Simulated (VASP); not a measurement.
# CaIr2 (Fd-3m) in VASP: a series of runs

CaIr2 is run at these levels: r2SCAN; tasks: single point, relaxation of cell and atoms.

Program: VASP 6.6.1. These are calculated values, not measurements. Logs are shortened: lines on timing, memory, paths and dates and some standing lists are left out, and cuts for length are marked.

## 1. The cell of the first run

It takes space group Fd-3m (No. 227, cubic). The conventional cell has a = 7.530 Å, b = 7.530 Å, c = 7.530 Å, α = 90.00°, β = 90.00°, γ = 90.00°. Ca (site symmetry -43m) has 12 Ir at 3.12 Å and 4 Ca at 3.26 Å within 4.1 Å. Within 3.5 Å of Ir (site symmetry -3m) lie 6 Ir at 2.66 Å and 6 Ca at 3.12 Å.

## 2. Single point, r2SCAN

Contents of POSCAR:

```
CaIr2
1.0
    5.3242308284      0.0000000000      0.0000000000
    2.6621154142      4.6109191530      0.0000000000
    2.6621154142      1.5369730510      4.3472162675
Ca Ir
2 4
Direct
    0.2500000000      0.2500000000      0.2500000000
    0.0000000000      0.0000000000      0.0000000000
    0.6250000000      0.6250000000      0.6250000000
    0.1250000000      0.6250000000      0.6250000000
    0.6250000000      0.1250000000      0.6250000000
    0.6250000000      0.6250000000      0.1250000000
```

Contents of INCAR.step1:

```
PREC     = Accurate       # precision mode
ENCUT    = 520            # plane-wave cutoff, eV
ISMEAR   = -1             # smearing method
SIGMA    = 0.1            # smearing width, eV
LREAL    = False          # projectors in reciprocal space
LASPH    = True           # aspherical terms in the spheres
NELM     = 100            # most SCF steps
NBANDS   = 37             # bands
GGA      = PE             # functional
ALGO     = Normal         # electronic algorithm
EDIFF    = 1E-4           # SCF threshold, eV
LWAVE    = True           # write WAVECAR
LCHARG   = False          # write CHGCAR
```

Contents of INCAR.step2:

```
PREC     = Accurate       # precision mode
ENCUT    = 520            # plane-wave cutoff, eV
EDIFF    = 1E-6           # SCF threshold, eV
ISMEAR   = -1             # smearing method
SIGMA    = 0.1            # smearing width, eV
LREAL    = False          # projectors in reciprocal space
LASPH    = True           # aspherical terms in the spheres
NELM     = 100            # most SCF steps
ALGO     = Normal         # electronic algorithm
ISIF     = 2              # what is computed and relaxed
LWAVE    = False          # write WAVECAR
LCHARG   = False          # write CHGCAR
METAGGA  = R2SCAN         # meta-GGA
LMIXTAU  = True         
NBANDS   = 37             # bands
ISTART   = 1
```

Contents of KPOINTS:

```
Automatic mesh
0
Gamma
  5 5 5
```

Potentials or basis: VASP PAW PBE potentials, release 64 (Ca_sv, Ir).

The run is started by

```bash
$ cat potpaw_PBE.64/Ca_sv/POTCAR potpaw_PBE.64/Ir/POTCAR > POTCAR
$ cp INCAR.step1 INCAR
$ mpirun -np 1 vasp_std > vasp.out
$ cp INCAR.step2 INCAR
$ mpirun -np 1 vasp_std > vasp.out
```

OUTCAR:

```text
PREC = Accurate
   ENCUT = 520
   EDIFF = 1E-6
   ISMEAR = -1
   LREAL = False
   LASPH = True
   NELM = 100
   ISIF = 2
   METAGGA = R2SCAN
   ISTART = 1

 ion  position               nearest neighbor table
   1  0.250  0.250  0.250-   6 3.12   6 3.12   6 3.12   3 3.12   4 3.12   4 3.12   3 3.12   5 3.12
                             5 3.12   5 3.12   3 3.12   4 3.12
   2  0.000  0.000  0.000-   6 3.12   6 3.12   6 3.12   4 3.12   3 3.12   4 3.12   3 3.12   5 3.12
                             5 3.12   5 3.12   3 3.12   4 3.12
   3  0.625  0.625  0.625-   5 2.66   5 2.66   4 2.66   4 2.66   6 2.66   6 2.66   2 3.12   1 3.12
                             2 3.12   1 3.12   2 3.12   1 3.12
   4  0.125  0.625  0.625-   5 2.66   5 2.66   3 2.66   3 2.66   6 2.66   6 2.66   1 3.12   2 3.12
                             1 3.12   2 3.12   1 3.12   2 3.12
   5  0.625  0.125  0.625-   3 2.66   3 2.66   4 2.66   4 2.66   6 2.66   6 2.66   1 3.12   2 3.12
                             2 3.12   1 3.12   1 3.12   2 3.12
   6  0.625  0.625  0.125-   5 2.66   5 2.66   4 2.66   3 2.66   3 2.66   4 2.66   1 3.12   2 3.12
                             1 3.12   2 3.12   2 3.12   1 3.12

  LATTYP: Found a face centered cubic cell.
 ALAT       =     7.5295994467

  Lattice vectors:

 A1 = (   5.3242308284,   0.0000000000,   0.0000000000)
 A2 = (   2.6621154142,   4.6109191530,   0.0000000000)
 A3 = (   2.6621154142,   1.5369730510,   4.3472162675)

Analysis of symmetry for initial positions (statically):
=====================================================================
 Subroutine PRICEL returns:
 Original cell was already a primitive cell.

 Routine SETGRP: Setting up the symmetry group for a
 face centered cubic supercell.

 Subroutine GETGRP returns: Found 48 space group operations
 (whereof 24 operations were pure point group operations)
 out of a pool of 48 trial point group operations.

The static configuration has the point symmetry T_d .
 The point group associated with its full space group is O_h .

Analysis of symmetry for dynamics (positions and initial velocities):
=====================================================================
 Subroutine PRICEL returns:
 Original cell was already a primitive cell.

 Routine SETGRP: Setting up the symmetry group for a
 face centered cubic supercell.

 Subroutine GETGRP returns: Found 48 space group operations
 (whereof 24 operations were pure point group operations)
 out of a pool of 48 trial point group operations.

The dynamic configuration has the point symmetry T_d .
 The point group associated with its full space group is O_h .

 Subroutine INISYM returns: Found 48 space group operations
 (whereof 24 operations are pure point group operations),
 and found     1 'primitive' translations

----------------------------------------------------------------------------------------

                                     Primitive cell

  volume of cell :     106.7224

  direct lattice vectors                    reciprocal lattice vectors
     5.324230828  0.000000000  0.000000000     0.187820557 -0.108438249 -0.076677421
     2.662115414  4.610919153  0.000000000     0.000000000  0.216876498 -0.076677421
     2.662115414  1.536973051  4.347216268     0.000000000  0.000000000  0.230032264

  length of vectors
     5.324230828  5.324230828  5.324230828     0.230032264  0.230032264  0.230032264

  position of ions in fractional coordinates (direct lattice)
     0.250000000  0.250000000  0.250000000
     0.000000000  0.000000000  0.000000000
     0.625000000  0.625000000  0.625000000
     0.125000000  0.625000000  0.625000000
     0.625000000  0.125000000  0.625000000
     0.625000000  0.625000000  0.125000000

  ion indices of the primitive-cell ions
   primitive index   ion index
                 1           1
                 2           2
                 3           3
                 4           4
                 5           5
                 6           6

----------------------------------------------------------------------------------------

 KPOINTS: Automatic mesh

Automatic generation of k-mesh.
 Grid dimensions read from file:
 generate k-points for:    5    5    5

 Generating k-lattice:

  Cartesian coordinates                     Fractional coordinates (reciprocal lattice)
     0.037564111 -0.021687650 -0.015335484     0.200000000  0.000000000  0.000000000
     0.000000000  0.043375300 -0.015335484     0.000000000  0.200000000 -0.000000000
     0.000000000  0.000000000  0.046006453     0.000000000  0.000000000  0.200000000

  Length of vectors
     0.046006453  0.046006453  0.046006453

  Shift w.r.t. Gamma in fractional coordinates (k-lattice)
     0.000000000  0.000000000  0.000000000

 Subroutine IBZKPT returns following result:
 ===========================================

 Found     10 irreducible k-points:

 Following reciprocal coordinates:
            Coordinates               Weight
  0.000000  0.000000  0.000000      1.000000
  0.200000  0.000000  0.000000      8.000000
  0.400000 -0.000000  0.000000      8.000000
  0.200000  0.200000  0.000000      6.000000
  0.400000  0.200000  0.000000     24.000000
 -0.400000  0.200000 -0.000000     24.000000
 -0.200000  0.200000 -0.000000     12.000000
  0.400000  0.400000  0.000000      6.000000
 -0.400000  0.400000 -0.000000     12.000000
 -0.400000  0.400000  0.200000     24.000000
   k-points           NKPTS =     10   k-points in BZ     NKDIM =     10   number of bands    NBANDS=     37
   number of dos      NEDOS =    301   number of ions     NIONS =      6
   total plane-waves  NPLWV =  64000
   dimension x,y,z NGX =    40 NGY =   40 NGZ =   40
   dimension x,y,z NGXF=    80 NGYF=   80 NGZF=   80
   ions per type =               2   4
   NGX,Y,Z   is equivalent  to a cutoff of  12.49, 12.49, 12.49 a.u.
   NGXF,Y,Z  is equivalent  to a cutoff of  24.98, 24.98, 24.98 a.u.
 SYSTEM =  unknown system
   PREC   = accura    normal or accurate (medium, high low for compatibility)
   ISTART =      1    job   : 0-new  1-cont  2-samecut
   ICHARG =      0    charge: 1-file 2-atom 10-const
   ISPIN  =      1    spin polarized calculation?
   LNONCOLLINEAR =      F non collinear calculations
   LSORBIT =      F    spin-orbit coupling
   LASPH  =      T    aspherical Exc in radial PAW
   ENCUT  =  520.0 eV  38.22 Ry    6.18 a.u.   9.90  9.90  9.90*2*pi/ulx,y,z
   NELM   =    100;   NELMIN=  2; NELMDL=  0     # of ELM steps
   EDIFF  = 0.1E-05   stopping-criterion for ELM
   LREAL  =      F    real-space projection
   EDIFFG = 0.1E-04   stopping-criterion for IOM
   NSW    =      0    number of steps for IOM
   IBRION =     -1    ionic relax: 0-MD 1-quasi-New 2-CG
   NFREE  =      0    steps in history (QN), initial steepest desc. (CG)
   ISIF   =      2    stress and relaxation
   ISYM   =      2    0-nonsym 1-usesym 2-fastsym
   POTIM  = 0.5000    time-step for ionic-motion
   TEBEG  =    0.0;   TEEND  =   0.0 temperature during run
   PSTRESS=    0.0 pullay stress
   NELECT =      56.0000    total number of electrons
   NUPDOWN=      -1.0000    fix difference up-down
   EMIN   =  10.00;   EMAX   =-10.00  energy-range for DOS
   EFERMI =   0.00;   METHOD = LEGACY
   ISMEAR =    -1;   SIGMA  =   0.10  broadening in eV -4-tet -1-fermi 0-gaus
   EFERMI_NEDOS =   21; number of points for ismear=-14 and -15
   IALGO  =     38    algorithm
   IMIX   =      4    mixing-type and parameters
     AMIX     =   0.40;   BMIX     =  1.00
     AMIX_MAG =   1.60;   BMIX_MAG =  1.00
  volume/ion in A,a.u.               =      17.79       120.03
  Fermi-wavevector in a.u.,A,eV,Ry     =   1.320441  2.495271 23.722630  1.743564
  Thomas-Fermi vector in A             =   2.450267
   LORBIT       =      0    0 simple, 1 ext, 2 COOP (PROOUT), +10 PAW based schemes
   METAGGA = R2SCAN    functional components
   LHFCALC =     F    Hartree Fock is set to
   AEXX    =    0.0000 exact exchange contribution
   IVDW    =     0    specifies the selected vdW correction
   LEPSILON=     F    determine dielectric tensor
   LRPA    =     F    only Hartree local field effects (RPA)
 non-spin polarized calculation
  energy-cutoff  :      520.00
  volume of cell :      106.72
 maximum number of plane-waves:      2891
   NGX = 19   NGY = 19   NGZ = 19

 number of electron      56.0000001 magnetization

 Free energy of the ion-electron system (eV)
  ---------------------------------------------------
  ext. energy  EPLUGINS =         0.00000000
  ---------------------------------------------------
  free energy    TOTEN  =      -226.80395556 eV

  energy without entropy =     -226.63179831  energy(sigma->0) =     -226.71787694

 E-fermi :   6.4473     XC(G=0): -12.8622

 val. band max:        6.3687091884   @ k =  -0.4000   0.4000  -0.0000
 cond. band min:       6.4611679881   @ k =   0.4000  -0.0000   0.0000
 fundamental gap:      0.0924587997
 Fermi energy:         6.4473315998

 k-point     1 :       0.0000    0.0000    0.0000
  band No.  band energies     occupation
      1     -35.1511      2.00000
      2     -35.0594      2.00000
      3     -15.4476      2.00000
      4     -15.4476      2.00000
      5     -15.4475      2.00000
      6     -15.2183      2.00000
[... 29 lines left out ...]
     36      11.0309      0.00000
     37      11.0309      0.00000

 k-point     2 :       0.2000    0.0000    0.0000
  band No.  band energies     occupation
      1     -35.1444      2.00000
      2     -35.0659      2.00000
      3     -15.4543      2.00000
      4     -15.4543      2.00000
      5     -15.4451      2.00000
      6     -15.2273      2.00000
[... 29 lines left out ...]
     36      10.7933      0.00000
     37      10.7933      0.00000
[... 278 lines left out ...]
     36      11.2061      0.00000
     37      11.2114      0.00000

 k-point    10 :      -0.4000    0.4000    0.2000
  band No.  band energies     occupation
      1     -35.1160      2.00000
      2     -35.0936      2.00000
      3     -15.5073      2.00000
      4     -15.4902      2.00000
      5     -15.3688      2.00000
      6     -15.3005      2.00000
[... 29 lines left out ...]
     36      10.6337      0.00000
     37      11.4373      0.00000

------------------------ aborting loop because EDIFF is reached ----------------------------------------

  FORCE on cell =-STRESS in cart. coord.  units (eV):
  Direction    XX          YY          ZZ          XY          YZ          ZX
  --------------------------------------------------------------------------------------
  -------------------------------------------------------------------------------------
  Total        0.7021902      0.7021902      0.7021902     -0.0000000     -0.0000000     -0.0000000
  in kB       10.5416767     10.5416767     10.5416767     -0.0000000     -0.0000000     -0.0000000
  external PRESSURE =      10.5416767 kB  Pullay stress =       0.0000000 kB

 VOLUME and BASIS-vectors are now :
 -----------------------------------------------------------------------------
  energy-cutoff  :      520.00
  volume of cell :      106.72
      direct lattice vectors                 reciprocal lattice vectors
     5.324230828  0.000000000  0.000000000     0.187820557 -0.108438249 -0.076677421
     2.662115414  4.610919153  0.000000000     0.000000000  0.216876498 -0.076677421
     2.662115414  1.536973051  4.347216268     0.000000000  0.000000000  0.230032264

 POSITION                                       TOTAL-FORCE (eV/Angst)
 -----------------------------------------------------------------------------------
      2.66212      1.53697      1.08680         0.000000     -0.000000     -0.000000
      0.00000      0.00000      0.00000        -0.000000      0.000000      0.000000
      6.65529      3.84243      2.71701        -0.000000      0.000000      0.000000
      3.99317      3.84243      2.71701        -0.000000      0.000000      0.000000
      5.32423      1.53697      2.71701        -0.000000      0.000000      0.000000
      5.32423      3.07395      0.54340        -0.000000      0.000000      0.000000
 -----------------------------------------------------------------------------------
    total drift:                                0.000000      0.000000      0.000000

  FREE ENERGIE OF THE ION-ELECTRON SYSTEM (eV)
  ---------------------------------------------------
  free  energy   TOTEN  =      -226.8039555605 eV

  energy  without entropy=     -226.6317983149  energy(sigma->0) =     -226.71787694
```

Run time: 5.2 min. Hardware: 1 thread of AMD EPYC 7R13, shared host; peak memory 0.27 GiB.

What came out:

| Quantity | Value |
| --- | --- |
| Free energy | -226.8040 eV |
| Pressure | 1.1 GPa |
| Band gap on the k mesh | zero (bands 28 and 29 overlap by 1.34 eV) |

Levels at points of the mesh, in eV from the Fermi level:
| k point | band 24 | band 25 | band 26 | band 27 | band 28 | band 29 | band 30 | band 31 |
| --- | --- | --- | --- | --- | --- | --- | --- | --- |
| (0.00, 0.00, 0.00) | -0.34 | -0.20 | -0.20 | 1.08 | 1.08 | 1.08 | 1.24 | 1.24 |

Caveat: the PAW data sets were made with another functional, which shifts forces and pressure a little; spin-orbit coupling is left out, which moves the levels of the heavy elements.

## 3. Relaxation of cell and atoms, r2SCAN

This run uses another cell than the first one, of 17.88 Å³/atom.

Edit POSCAR of step 2 so:

```diff
@@ -2,5 +2,5 @@
 1.0
-    5.3242308284      0.0000000000      0.0000000000
-    2.6621154142      4.6109191530      0.0000000000
-    2.6621154142      1.5369730510      4.3472162675
+    5.3332230000      0.0000000000      0.0000000000
+    2.6666115000      4.6187066020      0.0000000000
+    2.6666115000      1.5395688673      4.3545583448
 Ca Ir
```

Contents of INCAR.step1:

```
  ALGO = Normal
  EDIFF = 1E-4
  ENCUT = 600
  GGA = PE
  ISMEAR = -1
  LASPH = T
  LCHARG = F
  LREAL = F
  LWAVE = T
  NELM = 60
  PREC = Accurate
  SIGMA = 0.1
```

Contents of INCAR.step2:

```
  ALGO = Normal
  EDIFF = 1E-7
  EDIFFG = -0.01
  ENCUT = 600
  IBRION = 2
  ISIF = 3
  ISMEAR = -1
  ISTART = 1
  LASPH = T
  LCHARG = F
  LMIXTAU = T
  LREAL = F
  LWAVE = F
  METAGGA = R2SCAN
  NELM = 60
  NSW = 80
  PREC = Accurate
  SIGMA = 0.1
```

Contents of KPOINTS:

```
k-points
0
Gamma
  5 5 5
```

Potentials or basis: VASP PAW PBE potentials, release 64 (Ca_sv, Ir).

The run is started by

```bash
$ cat potpaw_PBE.64/Ca_sv/POTCAR potpaw_PBE.64/Ir/POTCAR > POTCAR
$ cp INCAR.step1 INCAR
$ mpirun -np 1 vasp_std > vasp.out
$ cp INCAR.step2 INCAR
$ mpirun -np 1 vasp_std > vasp.out
```

Run time: 22 min. Hardware: 1 thread of AMD EPYC 7R13, shared host; peak memory 0.38 GiB.

The run converged. Its results:

| Quantity | Value |
| --- | --- |
| Free energy | -226.8080 eV |
| Relaxed volume | 17.89 Å³/atom |
| Relaxed cell | a = 5.335 Å, b = 5.335 Å, c = 5.335 Å, α = 60.00°, β = 60.00°, γ = 60.00° |
| Space group after relaxing (to 0.1 Å) | Fd-3m (No. 227) |
| Energy gained by relaxing | 0.0 meV/atom |
| Ionic steps | 3 |
| Pressure after relaxing | 0.0 GPa |
| Band gap on the k mesh | zero (bands 28 and 29 overlap by 1.34 eV) |

Final structure:
```
Ca Ir
1.0
     5.33467    0.00000    0.00000
     2.66733    4.61996    0.00000
     2.66733    1.53999    4.35574
Ca Ir
2 4
Direct
  0.25000 0.25000 0.25000
  0.00000 0.00000 0.00000
  0.62500 0.62500 0.62500
  0.12500 0.62500 0.62500
  0.62500 0.12500 0.62500
  0.62500 0.62500 0.12500
```

Levels at points of the mesh, in eV from the Fermi level:
```
           k point  band 24  band 25  band 26  band 27  band 28  band 29  band 30  band 31
(0.00, 0.00, 0.00)    -0.34    -0.20    -0.20     1.08     1.08     1.08     1.25     1.25
```

Caveat: the PAW data sets were made with another functional, which shifts forces and pressure a little; spin-orbit coupling is left out, which moves the levels of the heavy elements.

The gap in the log of VASP goes by the Fermi energy; the results here count the filled bands.